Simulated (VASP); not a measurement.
Runs of VASP 6.6.1 on BN. Symmetry: P6_3mc, No. 186, hexagonal system. Conventional cell: a = 2.536 Å, b = 2.536 Å, c = 4.199 Å, α = 90.00°, β = 90.00°, γ = 120.00°. B (site symmetry 3m) is surrounded by 4 N at 1.56 to 1.57 Å. N (site symmetry 3m) is surrounded by 4 B at 1.56 to 1.57 Å. Measurements of this composition are mostly on another form, of space group No. 194.

```tsv
task	cell	cutoff (eV)	gap on the mesh (eV)	pressure (GPa)
relaxation of cell and atoms	relaxed	600	(a)	-0.1
single point	P6_3mc, 5.17 Å³/atom	520	4.86	62.2
relaxation of shape and atoms at fixed volume	relaxed at fixed volume	600	4.86	61.9
single point	P6_3mc, 4.7 Å³/atom	520	4.55	128.4
single point	P6_3mc, 5.88 Å³/atom	520	5.18	0.3
single point	P6_3mc, 4.94 Å³/atom	520	4.72	92.1
```

Alike in all rows: level PBE+D3(BJ); potentials or basis VASP PAW PBE potentials, release 64 (B, N); no spin polarisation; k mesh 12 × 12 × 6; smearing gaussian 0.05 eV.

Problem. Fill in the values left out.

Solution. (a) 5.19.

Caveats: the pressure on the cell as given is tens of GPa (some runs).

A k mesh can miss the band edges.

Wall-clock times with 4 atoms in the input: PBE+D3(BJ) single point (4 runs), 16 to 25 s each; PBE+D3(BJ) cell relaxation (2 runs), 50 to 76 s each. They ran on one MPI rank of Intel Xeon Platinum 8488C (Sapphire Rapids). The times give a sense of scale, and aren't a controlled comparison. The hosts were shared with other jobs, which can slow a run.
